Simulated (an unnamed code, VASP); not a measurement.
**NaH in two plane-wave programs**

Wanted: the spread between two codes on one cell, functional and k mesh.

Program: the unnamed code. Level of theory: plane waves, with VASP 6.6.1 beside it; band structure at HSE06. Results are calculated unless marked as measured.

### Step 1. Starting point

The structure is cubic, space group Fm-3m (No. 225). Conventional cell: a = 4.880 Å, b = 4.880 Å, c = 4.880 Å, α = 90.00°, β = 90.00°, γ = 90.00°. Na has 6 H at 2.44 Å nearest. H has 6 Na at 2.44 Å nearest. Farther neighbours are not listed.

Structure file:

```cif
data_structure
_symmetry_space_group_name_H-M 'P 1'
_symmetry_Int_Tables_number 1
_cell_length_a 3.4507
_cell_length_b 3.4507
_cell_length_c 3.4507
_cell_angle_alpha 60.000
_cell_angle_beta 60.000
_cell_angle_gamma 60.000
_cell_volume 29.05
loop_
_atom_site_label
_atom_site_type_symbol
_atom_site_fract_x
_atom_site_fract_y
_atom_site_fract_z
_atom_site_occupancy
Na1 Na 0.00000 0.00000 0.00000 1
H2 H 0.50000 0.50000 0.50000 1
```

### Step 2. The unnamed code: band structure, HSE06

The unnamed code runs on its default PAW (the set named soft_2) files.

Levels along a path test the potential and the projectors away from the mesh points.

File input.yaml:

```yaml
crystal:
  lattice:
    - [0.0, 2.44, 2.44]
    - [2.44, 0.0, 2.44]
    - [2.44, 2.44, 0.0]
  atoms:
    - { symbol: Na, position: [0.0, 0.0, 0.0] }
    - { symbol: H, position: [0.5, 0.5, 0.5] }
hamiltonian:
  xc: { exchange: pbe, correlation: pbe, exx: { coeff: 0.25, omega: 0.2 } }
  pseudopotentials: { kind: paw }
kpoints:
  mp_grid: { grid: [5, 5, 5] }
  band_path:
    path:
      - [0.0, 0.0, 0.0]
      - [0.5, 0.0, 0.5]
      - [0.5, 0.22222, 0.72222]
      - [0.5, 0.25, 0.75]
      - [0.40278, 0.34722, 0.75]
      - [0.125, 0.125, 0.25]
      - [0.27778, 0.27778, 0.27778]
      - [0.5, 0.5, 0.5]
      - [0.55556, 0.38889, 0.55556]
      - [0.58333, 0.25, 0.66667]
      - [0.5, 0.30556, 0.69444]
      - [0.48611, 0.48611, 0.52778]
      - [0.625, 0.25, 0.625]
      - [0.5, 0.0, 0.5]
    npoints: 1
scf:
  occupations: { method: gaussian, width: 0.03 }
  n_extra_bands: 7
output:
  forces: true
  stress: true
  eigenvalues: true
  write_density: true
  write_potential: true
  elf: true
  volumetric_format: npy
```

On the command line:

```sh
dft run input.yaml --threads 4 --pin off --max-ram 9216MiB --backend cpu --events-out ev --progress --plain --runs-dir out
```

Numbers of over 12 decimals in the logs are rounded to 6 here.

Log:

```text
Warning: output.stress: scf.convergence.dr2_threshold = 1e-7 eV (the SCF's general default) is looser than the 2e-10 eV advised for a printed stress (1e-10 eV for each atom of the cell: 2). What an SCF threshold leaves in a stress goes as its square root, and in the free energy as the threshold itself, and one threshold admits the most on a small cell: [figures from the program's tests cut] Set scf.convergence.dr2_threshold to 2e-10 eV or tighter. The threshold is an SCF's pass mark: one that does not reach it within its budget of iterations ends unconverged, or closes short of it on a stop that the run arms, and scf.convergence.dr2_threshold's page says what that costs each kind of run
Warning: output.stress: scf.exx.energy_threshold = 1e-6 eV is looser than the 2e-8 eV advised for a stress under a hybrid functional (1e-8 eV for each atom of the cell: 2). Every SCF of the exchange loop can meet its threshold on dr2 while the loop round them stops early: no threshold on dr2 bounds what that leaves in the stress. Set scf.exx.energy_threshold to 2e-8 eV or tighter. The threshold is the loop's pass mark: a loop that does not reach it within its budget of cycles ends unconverged, and scf.exx.energy_threshold's page has the law
scf.n_extra_bands = 7 over 5 filled bands (N_el = 10.0): the run solves 12 bands
Engine: dft, aarch64-unknown-linux-gnu
Pseudopotentials: kind: paw
Pseudopotential: Na, paw, valence charge 9, recommended cutoff 420 eV (normal), Na.paw
Pseudopotential: H, paw, valence charge 1, recommended cutoff 420 eV (normal), H.paw
Functional definition: unnamed
  parameter a_1 = 0.25
  parameter omega_1 = 0.2/angstrom
  exchange = pbe_x + (-a_1)*pbe_x_sr(omega_1) + a_1*exact_x_sr(omega_1)
  correlation = pbe_c
Crystal: 2 atoms, lattice volume = 29.054 Å³
Basis set: ecut = 420 eV, 537 PW (Γ), exchange–correlation on 48×48×48 points (8 copies of the dense FFT grid, shifted against one another)
Bands: 12, of which v1, the nominal top of the filled ones, is band 5 counted from 1 (4 counted from 0)
Symmetry: 48 space group operations
Space group: Fm-3m (ITA 225), of the structure as read, at distance tolerance 3.1e-5 Å
k-points: 10 of 125
Non-local potential: Na, projectors of the file, l = 0: 3, l = 1: 2, l = 2: 1
Non-local potential: H, projectors of the file, l = 0: 2, l = 1: 1
PAW form: soft (Blöchl's): semilocal exchange-correlation on the pseudo side does not see the compensation charge
PAW frozen core: Na, regenerated for the run's functional, and the local potential with it (the file was generated under x = pbe(κ = 0.804, μ = 0.219515), c = pbe(β = 0.066725))
PAW one-centre angular grid: Na, 110 points (default); XC on 96 Gauss nodes
PAW one-centre angular grid: H, 110 points (default); XC on 64 Gauss nodes
Initial density: superposition of atomic densities (neutral atoms: chi_scale 0, normalization atom), corrected by the library's trained network
Initial wavefunctions: pseudopotential atomic-orbital guess
Functional: x = pbe(κ = 0.804, μ = 0.219515), c = pbe(β = 0.066725), warm-up for x = pbe(κ = 0.804, μ = 0.219515) + 0.25 (exact − pbe) at short range (hse, ω = 0.2 Å⁻¹), c = pbe(β = 0.066725)
SCF iter   1: F=—  HF=-1502.678269 eV  |F-HF|=—  |Δ(HF+E_count)|=         —  Δρ=5.70e-4  dr2=8.25e-5  ethr=1.77e-3  ⟨swp⟩=2.0  Hψ=800  notcnv=0
preconditioner: auto → none  [insulator: Δε(μ)=4.533 eV  Ē_g=14.595 eV  σ=0.030 eV  W_gap=1.00  n_scr=8 (ndim 8)  ℏωp=9.7 eV  f_vac=0.000  D(μ)=0.00/eV (n_scr^D=0)]
iter 2 solved again at ethr=6.14e-8 eV; its pass at ethr=8.25e-7 eV (dr2=6.14e-6 eV) is discarded
SCF iter   2: F=-1502.678379 eV  HF=-1502.678345 eV  |F-HF|=3.45e-5  |Δ(HF+E_count)|=   7.59e-5  Δρ=2.06e-4  dr2=6.13e-6  ethr=6.14e-8  ⟨swp⟩=2.1  Hψ=355  notcnv=0
SCF 1 stopped early in 2 iterations: F = -1502.678379 eV  dr2 = 6.13e-6
  greatest PAW one-centre occupation: 0.999 electrons in one spin orbital (limit 2), on the Na atom at site 0 (counted from 0), in its partial waves of l = 0
Initial density: handed on by an earlier stage of this run
Initial wavefunctions: those handed on with the density
Functional: x = pbe(κ = 0.804, μ = 0.219515) + 0.25 (exact − pbe) at short range (hse, ω = 0.2 Å⁻¹), c = pbe(β = 0.066725)
Exchange kernel: α = 0.2500, screened, ω = 0.2000 Å⁻¹, Wigner–Seitz truncation, v(0) = 1114.3958 eV·Å³, q-mesh 5×5×5, nearest image of the exchange supercell L = 17.25 Å, pair-density grid 15×15×15, without the augmentation charges, whose exchange is taken in its separable form by FFT convolution over the k-point mesh (sized by the pseudopotential files, 20×20×20 at the most), smooth part of the exact exchange by density-matrix convolution
Frozen-core exchange: fock
SCF iter   1: F=—  HF=-1502.901009 eV  |F-HF|=—  |Δ(HF+E_count)|=         —  Δρ=5.40e-3  dr2=4.33e-3  ethr=6.13e-7  ⟨swp⟩=6.1  Hψ=547  notcnv=0
preconditioner: auto → none  [insulator: Δε(μ)=5.590 eV  Ē_g=16.053 eV  σ=0.030 eV  W_gap=1.00  n_scr=8 (ndim 8)  ℏωp=9.7 eV  f_vac=0.000  D(μ)=0.00/eV (n_scr^D=0)]
SCF iter   2: F=—  HF=-1502.898329 eV  |F-HF|=—  |Δ(HF+E_count)|=   2.68e-3  Δρ=9.96e-4  dr2=3.06e-4  ethr=6.13e-7  ⟨swp⟩=4.0  Hψ=315  notcnv=0
SCF iter   3: F=—  HF=-1502.899622 eV  |F-HF|=—  |Δ(HF+E_count)|=   1.29e-3  Δρ=6.54e-4  dr2=8.26e-5  ethr=6.13e-7  ⟨swp⟩=3.0  Hψ=221  notcnv=0
SCF iter   4: F=—  HF=-1502.899610 eV  |F-HF|=—  |Δ(HF+E_count)|=   1.14e-5  Δρ=1.68e-4  dr2=5.59e-6  ethr=6.13e-7  ⟨swp⟩=3.0  Hψ=215  notcnv=0
SCF iter   5: F=-1502.899620 eV  HF=-1502.899620 eV  |F-HF|=3.84e-8  |Δ(HF+E_count)|=   1.03e-5  Δρ=3.34e-5  dr2=5.24e-7  ethr=4.74e-8  ⟨swp⟩=3.0  Hψ=194  notcnv=0
SCF 2 stopped early in 5 iterations: F = -1502.899620 eV  dr2 = 5.24e-7
hybrid outer 1: dexx = +1.296e-3 eV, tail = 5.37e-6 eV
Exchange kernel: α = 0.2500, screened, ω = 0.2000 Å⁻¹, Wigner–Seitz truncation, v(0) = 1114.3958 eV·Å³, q-mesh 5×5×5, nearest image of the exchange supercell L = 17.25 Å, pair-density grid 15×15×15, without the augmentation charges, whose exchange is taken in its separable form by FFT convolution over the k-point mesh (sized by the pseudopotential files, 20×20×20 at the most), smooth part of the exact exchange by density-matrix convolution
Frozen-core exchange: fock
SCF iter   1: F=—  HF=-1502.899562 eV  |F-HF|=—  |Δ(HF+E_count)|=         —  Δρ=5.51e-5  dr2=5.14e-7  ethr=2.68e-7  ⟨swp⟩=4.3  Hψ=335  notcnv=0
preconditioner: auto → none  [insulator: Δε(μ)=5.626 eV  Ē_g=16.073 eV  σ=0.030 eV  W_gap=1.00  n_scr=8 (ndim 8)  ℏωp=9.7 eV  f_vac=0.000  D(μ)=0.00/eV (n_scr^D=0)]
SCF iter   2: F=-1502.899562 eV  HF=-1502.899562 eV  |F-HF|=2.16e-9  |Δ(HF+E_count)|=   3.01e-7  Δρ=4.10e-6  dr2=8.91e-9  ethr=4.37e-9  ⟨swp⟩=3.0  Hψ=213  notcnv=0
SCF 3 converged in 2 iterations: F = -1502.899562 eV  dr2 = 8.91e-9
  Residual-converged pass: ⟨swp⟩=3.0  Hψ=210  notcnv=0  max |occ|·‖R‖ = 1.8e-6 eV (tolerance 2.4e-6 eV)  dr2=8.91e-9  dr2_onsite=1.68e-9  max |Δocc| = 0.0e0
hybrid outer 2: dexx = +3.739e-8 eV, tail = 2.22e-8 eV, Δε = 2.68e-3 eV (about 2.71e-4 eV left of the loop's levels)
NSCF: frozen V_eff on 14 k-points
hybrid SCF converged: 2 outer / 7 inner (+2 warm-up), last move |dexx| = 3.74e-8 eV, tail = 2.22e-8 eV
Stability not checked: this state was not tested for a lower state beside it, because the functional holds exact exchange (a hybrid, or Hartree-Fock), whose exchange loop this test does not read (fock_operator; see scf.lower_state_search)
Free energy (F): -1502.899562 eV
Frozen-core exchange: fock
Harris-Foulkes:  -1502.899562 eV  (|F-HF|=2.16e-9)
Internal energy: -1502.899562 eV  (E = F + TS)
E sigma→0 (E₀):  -1502.899562 eV
Fermi energy:    2.638704 eV
--- Per-component energies (eV) ---
  E_band       = -258.090169
  E_kinetic    = 134.313346
  E_local      = -1340.392964  (includes V_loc(G=0)·N_el)
  E_nonlocal   = 116.658577
  E_hartree    = 482.012196
  E_xc         = -38.827968
  E_vxc        = -49.454886  (∫ρ·V_xc dr)
  E_exx        = -44.759733  (= α·E_x^exact, valence–valence)
  E_paw        = -228.248673  (= ΣΔE_a)
  E_vpaw       = 6.282612  (= ΣTr[D̂ρ^β])
  E_aug_tail   = -0.001197  (compensation charges beyond the density's cutoff)
  E_ewald      = -583.619228
  E_core_change = -0.033918  (= ΣΔE_core)
  E_smearing   = -0.000000  (= −TS)
  E_closure    = -0.000000  (closes the sum)
  Σ components = -1502.899562   (vs F -1502.899562, Δ=2.27e-13)
--- Forces (eV/Å), atoms counted from 1 ---
  atom   1  Na     0.00000000    -0.00000000    -0.00000000
  atom   2  H      0.00000000    -0.00000000     0.00000000
  max |Σ_I F_I| component: 1.01e-29 eV/Å
--- Stress (GPa, compression-positive) ---
       -1.013024      -0.000000      -0.000000
       -0.000000      -1.013024      -0.000000
       -0.000000      -0.000000      -1.013024
  P = ⅓ Tr σ = -1.0130 GPa (-10.130 kbar)
--- Band table (eV; the first three rows and the last of 10) ---
  k-point 0: bands = [... 1 lower, -24.4612, -24.4612, -24.4612, -3.9271, 11.6626, 16.6536, 16.6536, 16.6536, ... 3 higher]
  k-point 1: bands = [... 1 lower, -24.4895, -24.4644, -24.4644, -3.1971, 9.3294, 13.0503, 15.3879, 15.3879, ... 3 higher]
  k-point 2: bands = [... 1 lower, -24.5345, -24.4697, -24.4697, -1.4642, 5.4513, 11.9944, 14.6004, 14.6004, ... 3 higher]
  k-point 9: bands = [... 1 lower, -24.5188, -24.4996, -24.4837, -0.4247, 6.4458, 7.8598, 10.4967, 16.9661, ... 3 higher]
```

The job ended after 20 s (4 threads of Arm Neoverse N1, shared host; peak memory 0.45 GiB).

The column dr2 measures how far the density is from self-consistency, as an energy; F and HF (Harris–Foulkes) agree once it is small.

[end of part 1 of 2]

[Lines on the potential files, build, host, timing and source positions are cut from VASP's logs without a mark.]

[Logs are printed without paths, hosts, clocks, repeated set-up lines and the standing remarks that a program may print on its own settings, such as how far it seeks lower states.]

[Hosts, paths, dates, database ids (printed as entryN), source tags and the programs' standing remarks are cut or masked in the printed files.]
